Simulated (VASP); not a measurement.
# YCu (R3m) in VASP: a series of runs

Runs on YCu. Level: PBEsol. Tasks: single point.

Program: VASP 6.6.1. These are calculated values, not measurements. Logs are shortened: lines on timing, memory, paths and dates and some standing lists are left out, and cuts for length are marked.

### Step 1. The cell of the first run

The structure is trigonal, space group R3m (No. 160). The conventional cell has a = 4.891 Å, b = 4.891 Å, c = 5.990 Å, α = 90.00°, β = 90.00°, γ = 120.00°. Within 3.0 Å of Y (site symmetry 3m) lie 4 Cu at 2.28 to 2.84 Å. Within 3.0 Å of Cu (site symmetry 3m) lie 4 Y at 2.28 to 2.84 Å.

### Step 2. Single point, PBEsol (shortest bond scaled by 0.76)

The input, INCAR:

```
SYSTEM = YCu
PREC = Accurate
ENCUT = 520
EDIFF = 1E-6
ISMEAR = -1
SIGMA = 0.05
LREAL = .FALSE.
LASPH = .TRUE.
NELM = 80
ALGO = Normal
ISIF = 2
LWAVE = .FALSE.
LCHARG = .FALSE.
GGA = PS
NBANDS = 18
```

The input, KPOINTS:

```
Automatic mesh
0
G
  9 9 9
  0 0 0
```

The input, POSCAR:

```
YCu
1.0
    3.4581153900      0.0000000000      0.0000000000
    0.0000000000      3.4581153900      0.0000000000
    0.0000000000      0.0000000000      3.4581153900
Y Cu
1 1
Direct
   -0.0600000000     -0.0600000000     -0.0600000000
    0.5600000000      0.5600000000      0.5600000000
```

Potentials or basis: VASP PAW PBE potentials, release 64 (Y_sv, Cu).

The run is started by

```
$ cat potpaw_PBE.64/Y_sv/POTCAR potpaw_PBE.64/Cu/POTCAR > POTCAR
$ mpirun -np 1 vasp_std > vasp.out
```

OUTCAR:

```text
SYSTEM = YCu
   PREC = Accurate
   ENCUT = 520
   EDIFF = 1E-6
   ISMEAR = -1
   LREAL = .FALSE.
   LASPH = .TRUE.
   NELM = 80
   ISIF = 2
   GGA = PS

 ion  position               nearest neighbor table
   1  0.940  0.940  0.940-   2 2.28   2 2.84   2 2.84   2 2.84   2 3.30   2 3.30   2 3.30
   2  0.560  0.560  0.560-   1 2.28   1 2.84   1 2.84   1 2.84   1 3.30   1 3.30   1 3.30

  LATTYP: Found a simple cubic cell.
 ALAT       =     3.4581153900

  Lattice vectors:

 A1 = (   3.4581153900,   0.0000000000,   0.0000000000)
 A2 = (   0.0000000000,   3.4581153900,   0.0000000000)
 A3 = (   0.0000000000,   0.0000000000,   3.4581153900)

Analysis of symmetry for initial positions (statically):
=====================================================================
 Subroutine PRICEL returns:
 Original cell was already a primitive cell.

 Routine SETGRP: Setting up the symmetry group for a
 simple cubic supercell.

 Subroutine GETGRP returns: Found  6 space group operations
 (whereof  6 operations were pure point group operations)
 out of a pool of 48 trial point group operations.

The static configuration has the point symmetry C_3v.

Analysis of symmetry for dynamics (positions and initial velocities):
=====================================================================
 Subroutine PRICEL returns:
 Original cell was already a primitive cell.

 Routine SETGRP: Setting up the symmetry group for a
 simple cubic supercell.

 Subroutine GETGRP returns: Found  6 space group operations
 (whereof  6 operations were pure point group operations)
 out of a pool of 48 trial point group operations.

The dynamic configuration has the point symmetry C_3v.

 Subroutine INISYM returns: Found  6 space group operations
 (whereof  6 operations are pure point group operations),
 and found     1 'primitive' translations

----------------------------------------------------------------------------------------

                                     Primitive cell

  volume of cell :      41.3541

  direct lattice vectors                    reciprocal lattice vectors
     3.458115390  0.000000000  0.000000000     0.289174850  0.000000000  0.000000000
     0.000000000  3.458115390  0.000000000     0.000000000  0.289174850  0.000000000
     0.000000000  0.000000000  3.458115390     0.000000000  0.000000000  0.289174850

  length of vectors
     3.458115390  3.458115390  3.458115390     0.289174850  0.289174850  0.289174850

  position of ions in fractional coordinates (direct lattice)
     0.940000000  0.940000000  0.940000000
     0.560000000  0.560000000  0.560000000

  ion indices of the primitive-cell ions
   primitive index   ion index
                 1           1
                 2           2

----------------------------------------------------------------------------------------

 KPOINTS: Automatic mesh

Automatic generation of k-mesh.
 Grid dimensions read from file:
 generate k-points for:    9    9    9

 Generating k-lattice:

  Cartesian coordinates                     Fractional coordinates (reciprocal lattice)
     0.032130539  0.000000000  0.000000000     0.111111111  0.000000000  0.000000000
     0.000000000  0.032130539  0.000000000     0.000000000  0.111111111  0.000000000
     0.000000000  0.000000000  0.032130539     0.000000000  0.000000000  0.111111111

  Length of vectors
     0.032130539  0.032130539  0.032130539

  Shift w.r.t. Gamma in fractional coordinates (k-lattice)
     0.000000000  0.000000000  0.000000000

 Subroutine IBZKPT returns following result:
 ===========================================

 Found     85 irreducible k-points:

 Following reciprocal coordinates:
            Coordinates               Weight
  0.000000  0.000000  0.000000      1.000000
  0.111111  0.000000  0.000000      6.000000
  0.222222  0.000000  0.000000      6.000000
  0.333333  0.000000  0.000000      6.000000
  0.444444  0.000000  0.000000      6.000000
  0.111111  0.111111  0.000000      6.000000
[... 16 lines left out ...]
 -0.333333  0.444444  0.000000     12.000000
  0.444444  0.444444  0.000000      6.000000
 [... further k-points ...]
   k-points           NKPTS =     85   k-points in BZ     NKDIM =     85   number of bands    NBANDS=     18
   number of dos      NEDOS =    301   number of ions     NIONS =      2
   total plane-waves  NPLWV =  21952
   dimension x,y,z NGX =    28 NGY =   28 NGZ =   28
   dimension x,y,z NGXF=    56 NGYF=   56 NGZF=   56
   ions per type =               1   1
   NGX,Y,Z   is equivalent  to a cutoff of  13.46, 13.46, 13.46 a.u.
   NGXF,Y,Z  is equivalent  to a cutoff of  26.92, 26.92, 26.92 a.u.
 SYSTEM =  YCu
   PREC   = accura    normal or accurate (medium, high low for compatibility)
   ISTART =      0    job   : 0-new  1-cont  2-samecut
   ICHARG =      2    charge: 1-file 2-atom 10-const
   ISPIN  =      1    spin polarized calculation?
   LNONCOLLINEAR =      F non collinear calculations
   LSORBIT =      F    spin-orbit coupling
   LASPH  =      T    aspherical Exc in radial PAW
   ENCUT  =  520.0 eV  38.22 Ry    6.18 a.u.   6.43  6.43  6.43*2*pi/ulx,y,z
   NELM   =     80;   NELMIN=  2; NELMDL= -5     # of ELM steps
   EDIFF  = 0.1E-05   stopping-criterion for ELM
   LREAL  =      F    real-space projection
   EDIFFG = 0.1E-04   stopping-criterion for IOM
   NSW    =      0    number of steps for IOM
   IBRION =     -1    ionic relax: 0-MD 1-quasi-New 2-CG
   NFREE  =      0    steps in history (QN), initial steepest desc. (CG)
   ISIF   =      2    stress and relaxation
   ISYM   =      2    0-nonsym 1-usesym 2-fastsym
   POTIM  = 0.5000    time-step for ionic-motion
   TEBEG  =    0.0;   TEEND  =   0.0 temperature during run
   PSTRESS=    0.0 pullay stress
   NELECT =      22.0000    total number of electrons
   NUPDOWN=      -1.0000    fix difference up-down
   EMIN   =  10.00;   EMAX   =-10.00  energy-range for DOS
   EFERMI =   0.00;   METHOD = LEGACY
   ISMEAR =    -1;   SIGMA  =   0.05  broadening in eV -4-tet -1-fermi 0-gaus
   EFERMI_NEDOS =   21; number of points for ismear=-14 and -15
   IALGO  =     38    algorithm
   IMIX   =      4    mixing-type and parameters
     AMIX     =   0.40;   BMIX     =  1.00
     AMIX_MAG =   1.60;   BMIX_MAG =  1.00
  volume/ion in A,a.u.               =      20.68       139.54
  Fermi-wavevector in a.u.,A,eV,Ry     =   1.326507  2.506735 23.941098  1.759621
  Thomas-Fermi vector in A             =   2.455889
   LORBIT       =      0    0 simple, 1 ext, 2 COOP (PROOUT), +10 PAW based schemes
   GGA     = PS    functional components
   LHFCALC =     F    Hartree Fock is set to
   AEXX    =    0.0000 exact exchange contribution
   IVDW    =     0    specifies the selected vdW correction
   LEPSILON=     F    determine dielectric tensor
   LRPA    =     F    only Hartree local field effects (RPA)
 non-spin polarized calculation
  energy-cutoff  :      520.00
  volume of cell :       41.35
 maximum number of plane-waves:      1141
 NGX is ok and might be reduce to    28
   NGX = 13   NGY = 13   NGZ = 13

 number of electron      21.9999987 magnetization

 Free energy of the ion-electron system (eV)
  ---------------------------------------------------
  ext. energy  EPLUGINS =         0.00000000
  ---------------------------------------------------
  free energy    TOTEN  =       -10.55212103 eV

  energy without entropy =      -10.54107827  energy(sigma->0) =      -10.54659965

 E-fermi :   4.4831     XC(G=0): -10.7601

 val. band max:        4.4793047272   @ k =  -0.3333   0.2222   0.2222
 cond. band min:       4.4883573610   @ k =   0.2222   0.1111   0.0000
 fundamental gap:      0.0090526338
 Fermi energy:         4.4830691623

 k-point     1 :       0.0000    0.0000    0.0000
  band No.  band energies     occupation
      1     -37.7943      2.00000
      2     -17.8149      2.00000
      3     -17.6216      2.00000
      4     -17.6216      2.00000
      5      -1.8024      2.00000
      6       0.3917      2.00000
[... 10 lines left out ...]
     17      11.7242      0.00000
     18      11.9225      0.00000

 k-point     2 :       0.1111    0.0000    0.0000
  band No.  band energies     occupation
      1     -37.7899      2.00000
      2     -17.8364      2.00000
      3     -17.6540      2.00000
      4     -17.6164      2.00000
      5      -1.5963      2.00000
      6       0.3924      2.00000
[... 10 lines left out ...]
     17      12.2231      0.00000
     18      12.6696      0.00000

 k-point     3 :       0.2222    0.0000    0.0000
  band No.  band energies     occupation
      1     -37.7789      2.00000
      2     -17.9315      2.00000
      3     -17.6918      2.00000
      4     -17.6032      2.00000
      5      -1.0162      2.00000
      6       0.3946      2.00000
[... 10 lines left out ...]
     17      13.0078      0.00000
     18      13.8592      0.00000

 k-point     4 :       0.3333    0.0000    0.0000
  band No.  band energies     occupation
      1     -37.7664      2.00000
      2     -18.0726      2.00000
      3     -17.6968      2.00000
      4     -17.5882      2.00000
      5      -0.1746      2.00000
      6       0.3988      2.00000
[... 375 lines left out ...]
      4     -17.5983      2.00000
      5       0.2691      2.00000
      6       0.6314      2.00000
[... 10 lines left out ...]
     17      12.4126      0.00000
     18      13.1530      0.00000

 k-point    23 :      -0.3333    0.4444    0.0000
  band No.  band energies     occupation
      1     -37.7315      2.00000
      2     -18.1363      2.00000
      3     -17.9591      2.00000
      4     -17.5981      2.00000
      5       0.3118      2.00000
      6       0.5242      2.00000
[... 10 lines left out ...]
     17      12.0243      0.00000
     18      13.6254      0.00000

 k-point    24 :       0.4444    0.4444    0.0000
  band No.  band energies     occupation
      1     -37.7236      2.00000
      2     -18.1588      2.00000
      3     -18.0138      2.00000
      4     -17.5912      2.00000
      5       0.2352      2.00000
      6       0.5348      2.00000
[... 10 lines left out ...]
     17      12.2184      0.00000
     18      12.8195      0.00000

 [... further k-points ...]

------------------------ aborting loop because EDIFF is reached ----------------------------------------

  FORCE on cell =-STRESS in cart. coord.  units (eV):
  Direction    XX          YY          ZZ          XY          YZ          ZX
  --------------------------------------------------------------------------------------
  -------------------------------------------------------------------------------------
  Total        2.2850876      2.2850876      2.2850876      2.1090989      2.1090989      2.1090989
  in kB       88.5309245     88.5309245     88.5309245     81.7126098     81.7126098     81.7126098
  external PRESSURE =      88.5309245 kB  Pullay stress =       0.0000000 kB

 VOLUME and BASIS-vectors are now :
 -----------------------------------------------------------------------------
  energy-cutoff  :      520.00
  volume of cell :       41.35
      direct lattice vectors                 reciprocal lattice vectors
     3.458115390  0.000000000  0.000000000     0.289174850  0.000000000  0.000000000
     0.000000000  3.458115390  0.000000000     0.000000000  0.289174850  0.000000000
     0.000000000  0.000000000  3.458115390     0.000000000  0.000000000  0.289174850

 POSITION                                       TOTAL-FORCE (eV/Angst)
 -----------------------------------------------------------------------------------
      3.25063      3.25063      3.25063         2.270016      2.270016      2.270016
      1.93654      1.93654      1.93654        -2.270016     -2.270016     -2.270016
 -----------------------------------------------------------------------------------
    total drift:                                0.000074      0.000074      0.000093

  FREE ENERGIE OF THE ION-ELECTRON SYSTEM (eV)
  ---------------------------------------------------
  free  energy   TOTEN  =       -10.5521210341 eV

  energy  without entropy=      -10.5410782666  energy(sigma->0) =      -10.54659965
```

Wall time 31 s (1 thread of Intel Xeon 6975P-C (Granite Rapids), shared host); peak memory 0.22 GiB.

What came out:

- Free energy: -10.5521 eV
- Pressure: 8.9 GPa
- Largest force: 3.932 eV/Å
- Band gap on the k mesh: zero (bands 11 and 12 overlap by 1.78 eV)

Forces in eV/Å, atoms in the order of the input:
```
Y    2.270  2.270  2.270
Cu  -2.270 -2.270 -2.270
```

Stress tensor (GPa, compression positive):
```
8.85 8.17 8.17
8.17 8.85 8.17
8.17 8.17 8.85
```

Caveat: the cell differs from its parent crystal (shortest bond scaled by 0.76); the cell stands under pressure; the PAW data sets were made with another functional, which shifts forces and pressure a little.

### Step 3. Single point, PBEsol (shortest bond scaled by 0.76)

The input, INCAR:

```
PREC = Accurate
ENCUT = 520
EDIFF = 1E-7
ISMEAR = -1
SIGMA = 0.05
LREAL = False
LASPH = True
NELM = 100
ALGO = Normal
ISIF = 2
LWAVE = False
LCHARG = False
GGA = PS
NBANDS = 18
```

The input, KPOINTS:

```
Automatic mesh
0
Gamma
  9 9 9
```

POSCAR is that of step 2.

Potentials or basis: VASP PAW PBE potentials, release 64 (Y_sv, Cu).

The run is started by

```
$ cat potpaw_PBE.64/Y_sv/POTCAR potpaw_PBE.64/Cu/POTCAR > POTCAR
$ mpirun -np 1 vasp_std > vasp.out
```

Run time: 34 s. Hardware: 1 thread of Intel Xeon 6975P-C (Granite Rapids), shared host; peak memory 0.22 GiB.

The run converged. Its results:

```
Free energy            : -10.5521 eV
Pressure               : 8.9 GPa
Largest force          : 3.932 eV/Å
Band gap on the k mesh : zero (bands 11 and 12 overlap by 1.78 eV)
```

Forces on the atoms (eV/Å):
```
Y    2.270  2.270  2.270
Cu  -2.270 -2.270 -2.270
```

Stress tensor (GPa, compression positive):
```
8.90 8.17 8.17
8.17 8.90 8.17
8.17 8.17 8.90
```

Levels at points of the mesh, in eV from the Fermi level:
```tsv
k point	band 9	band 10	band 11	band 12	band 13	band 14
(0.00, 0.00, 0.00)	-3.27	-3.27	0.08	0.08	4.68	4.84
```

Caveat: the cell differs from its parent crystal (shortest bond scaled by 0.76); the cell stands under pressure; the PAW data sets were made with another functional, which shifts forces and pressure a little.

### Step 4. Single point, PBEsol (shortest bond scaled by 0.64)

INCAR, as its differences from that of step 3:

```diff
@@ -2,3 +2,3 @@
 ENCUT = 520
-EDIFF = 1E-7
+EDIFF = 1E-6
 ISMEAR = -1
@@ -7,3 +7,3 @@
 LASPH = True
-NELM = 100
+NELM = 80
 ALGO = Normal
```

The input, KPOINTS:

```
regular mesh
0
Gamma
  9 9 9
```

The input, POSCAR:

```
YCu
1.0
    3.4581153900      0.0000000000      0.0000000000
    0.0000000000      3.4581153900      0.0000000000
    0.0000000000      0.0000000000      3.4581153900
Y Cu
1 1
Direct
   -0.0900000000     -0.0900000000     -0.0900000000
    0.5900000000      0.5900000000      0.5900000000
```

The run is started by

```
$ cat potpaw_PBE.64/Y_sv/POTCAR potpaw_PBE.64/Cu/POTCAR > POTCAR
$ mpirun -np 1 vasp_std > vasp.out
```

Run time: 26 s. Hardware: 1 thread of Intel Xeon 6975P-C (Granite Rapids), shared host; peak memory 0.22 GiB.

Results (log left out):

```
Free energy            : -8.0212 eV
Pressure               : 27.6 GPa
Largest force          : 11.495 eV/Å
Band gap on the k mesh : zero (bands 11 and 12 overlap by 1.47 eV)
```

Forces on the atoms (eV/Å):
```
Y    6.637  6.637  6.637
Cu  -6.637 -6.637 -6.637
```

Stress tensor (GPa, compression positive):
```
27.63 24.03 24.03
24.03 27.63 24.03
24.03 24.03 27.63
```

Levels at points of the mesh, in eV from the Fermi level:
| k point | band 7 | band 8 | band 9 | band 10 | band 11 | band 12 | band 13 | band 14 | band 15 | band 16 |
| --- | --- | --- | --- | --- | --- | --- | --- | --- | --- | --- |
| (0.00, 0.00, 0.00) | -5.23 | -4.52 | -4.14 | -4.14 | -0.19 | -0.19 | 5.02 | 5.10 | 5.10 | 8.14 |

Caveat: the cell differs from its parent crystal (shortest bond scaled by 0.64); atoms lie so close that the PAW spheres overlap strongly, which falsifies energies and pressures; the cell stands under pressure; the PAW data sets were made with another functional, which shifts forces and pressure a little.
